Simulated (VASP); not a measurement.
Cu2SiHgSe4:

```
Si Cu Hg Se
1.0
     8.12441    0.00000    0.00000
     0.00000    6.86060    0.00000
     0.00000    0.00000    6.65035
Si Cu Hg Se
2 4 2 8
Cartesian
  0.0000 4.6576 0.0021
  4.0622 2.2030 3.3272
  2.0104 5.6518 3.4009
  2.0518 1.2088 0.0758
  6.0726 1.2088 0.0758
  6.1140 5.6518 3.4009
  0.0000 2.3947 3.4172
  4.0622 4.4659 0.0920
  0.0000 2.3943 6.1040
  4.0622 4.4663 2.7788
  1.8442 5.7954 5.8111
  2.2181 1.0652 2.4859
  5.9064 1.0652 2.4859
  6.2803 5.7954 5.8111
  0.0000 4.8609 2.3284
  4.0622 1.9997 5.6536
```

The cell is a database's computed one.

| Quantity | Value |
| --- | --- |
| Program | VASP 6.6.1 |
| Task | relaxation of cell and atoms |
| Functional | LDA |
| Potentials or basis | VASP PAW LDA potentials, release 64 (Si, Cu, Hg, Se) |
| Cutoff | 600 eV |
| k mesh | 6 × 6 × 6 |
| Occupations | methfessel-paxton, width 0.1 eV |
| Spin | no spin polarisation |

At the start: pressure -4.7 GPa; volume 23.17 Å³/atom.

Problem. Where does the relaxation end?

Solution. Over 31 steps the energy falls by 29.2 meV/atom and the volume is 21.46 Å³/atom (-7.4 %); space group Pmn2_1 (No. 31, to 0.05 Å).

Step by step:
| step | energy change (eV) | largest force (eV/Å) | pressure (GPa) | volume (Å³) |
| --- | --- | --- | --- | --- |
| 1 | 0.0000 | 0.2622 | -4.73 | 370.68 |
| 2 | -0.3742 | 0.3966 | 2.15 | 335.17 |
| 3 | -0.4287 | 0.3191 | 0.10 | 343.86 |
| 4 | -0.4561 | 0.1255 | 0.05 | 343.24 |
| 5 | -0.4608 | 0.0824 | 0.06 | 342.86 |
| 6 | -0.4626 | 0.0622 | -0.04 | 343.25 |
| 7 | -0.4634 | 0.0605 | -0.11 | 343.61 |
| 8 | -0.4647 | 0.0402 | 0.00 | 343.26 |
| 9 | -0.4656 | 0.0444 | 0.10 | 342.82 |
| 10 | -0.4657 | 0.0493 | 0.13 | 342.66 |
| 11 | -0.4665 | 0.0406 | 0.01 | 343.02 |
| 12 | -0.4668 | 0.0383 | -0.04 | 343.25 |
| 13 | -0.4668 | 0.0424 | -0.13 | 343.70 |
| 14 | -0.4669 | 0.0383 | 0.00 | 343.40 |
| 15 | -0.4668 | 0.0406 | -0.11 | 343.60 |
| 16 | -0.4669 | 0.0389 | -0.04 | 343.47 |
| 17 | -0.4673 | 0.0285 | -0.01 | 343.36 |
| 18 | -0.4674 | 0.0286 | -0.04 | 343.33 |
| 19 | -0.4676 | 0.0193 | 0.07 | 343.04 |
| 20 | -0.4676 | 0.0176 | 0.05 | 343.01 |
| 21 | -0.4676 | 0.0164 | 0.03 | 342.95 |
| 22 | -0.4675 | 0.0130 | 0.10 | 342.84 |
| 23 | -0.4676 | 0.0154 | 0.01 | 342.92 |
| 24 | -0.4676 | 0.0140 | 0.05 | 342.88 |
| 25 | -0.4677 | 0.0102 | 0.03 | 343.10 |
| 26 | -0.4677 | 0.0108 | 0.03 | 343.14 |
| 27 | -0.4677 | 0.0129 | -0.04 | 343.20 |
| 28 | -0.4677 | 0.0119 | -0.01 | 343.16 |
| 29 | -0.4677 | 0.0115 | 0.05 | 343.15 |
| 30 | -0.4677 | 0.0100 | -0.09 | 343.58 |
| 31 | -0.4678 | 0.0085 | -0.02 | 343.36 |

Final structure:
```yaml
crystal:
  lattice:
    - [7.90519, 0.00000, 0.00000]
    - [0.00000, 6.70348, 0.00000]
    - [0.00000, 0.00000, 6.47951]
  atoms:
    - { symbol: Si, position: [0.00000, 0.67765, 0.00408] }
    - { symbol: Si, position: [0.50000, 0.32235, 0.50408] }
    - { symbol: Cu, position: [0.25176, 0.82632, 0.50986] }
    - { symbol: Cu, position: [0.24824, 0.17368, 0.00986] }
    - { symbol: Cu, position: [0.75176, 0.17368, 0.00986] }
    - { symbol: Cu, position: [0.74824, 0.82632, 0.50986] }
    - { symbol: Hg, position: [0.00000, 0.34890, 0.51038] }
    - { symbol: Hg, position: [0.50000, 0.65110, 0.01038] }
    - { symbol: Se, position: [0.00000, 0.34564, 0.91579] }
    - { symbol: Se, position: [0.50000, 0.65436, 0.41579] }
    - { symbol: Se, position: [0.22885, 0.84581, 0.87239] }
    - { symbol: Se, position: [0.27115, 0.15419, 0.37239] }
    - { symbol: Se, position: [0.72885, 0.15419, 0.37239] }
    - { symbol: Se, position: [0.77115, 0.84581, 0.87239] }
    - { symbol: Se, position: [0.00000, 0.71213, 0.35776] }
    - { symbol: Se, position: [0.50000, 0.28787, 0.85776] }
```

Time and hardware: the LDA cell relaxation behind this (16 atoms in its input) took 62 min on 8 MPI ranks of Intel Xeon 6975P-C (Granite Rapids). Command: `mpirun -np 8 vasp_std > vasp.out`. The host was shared with other jobs, which can slow a run.
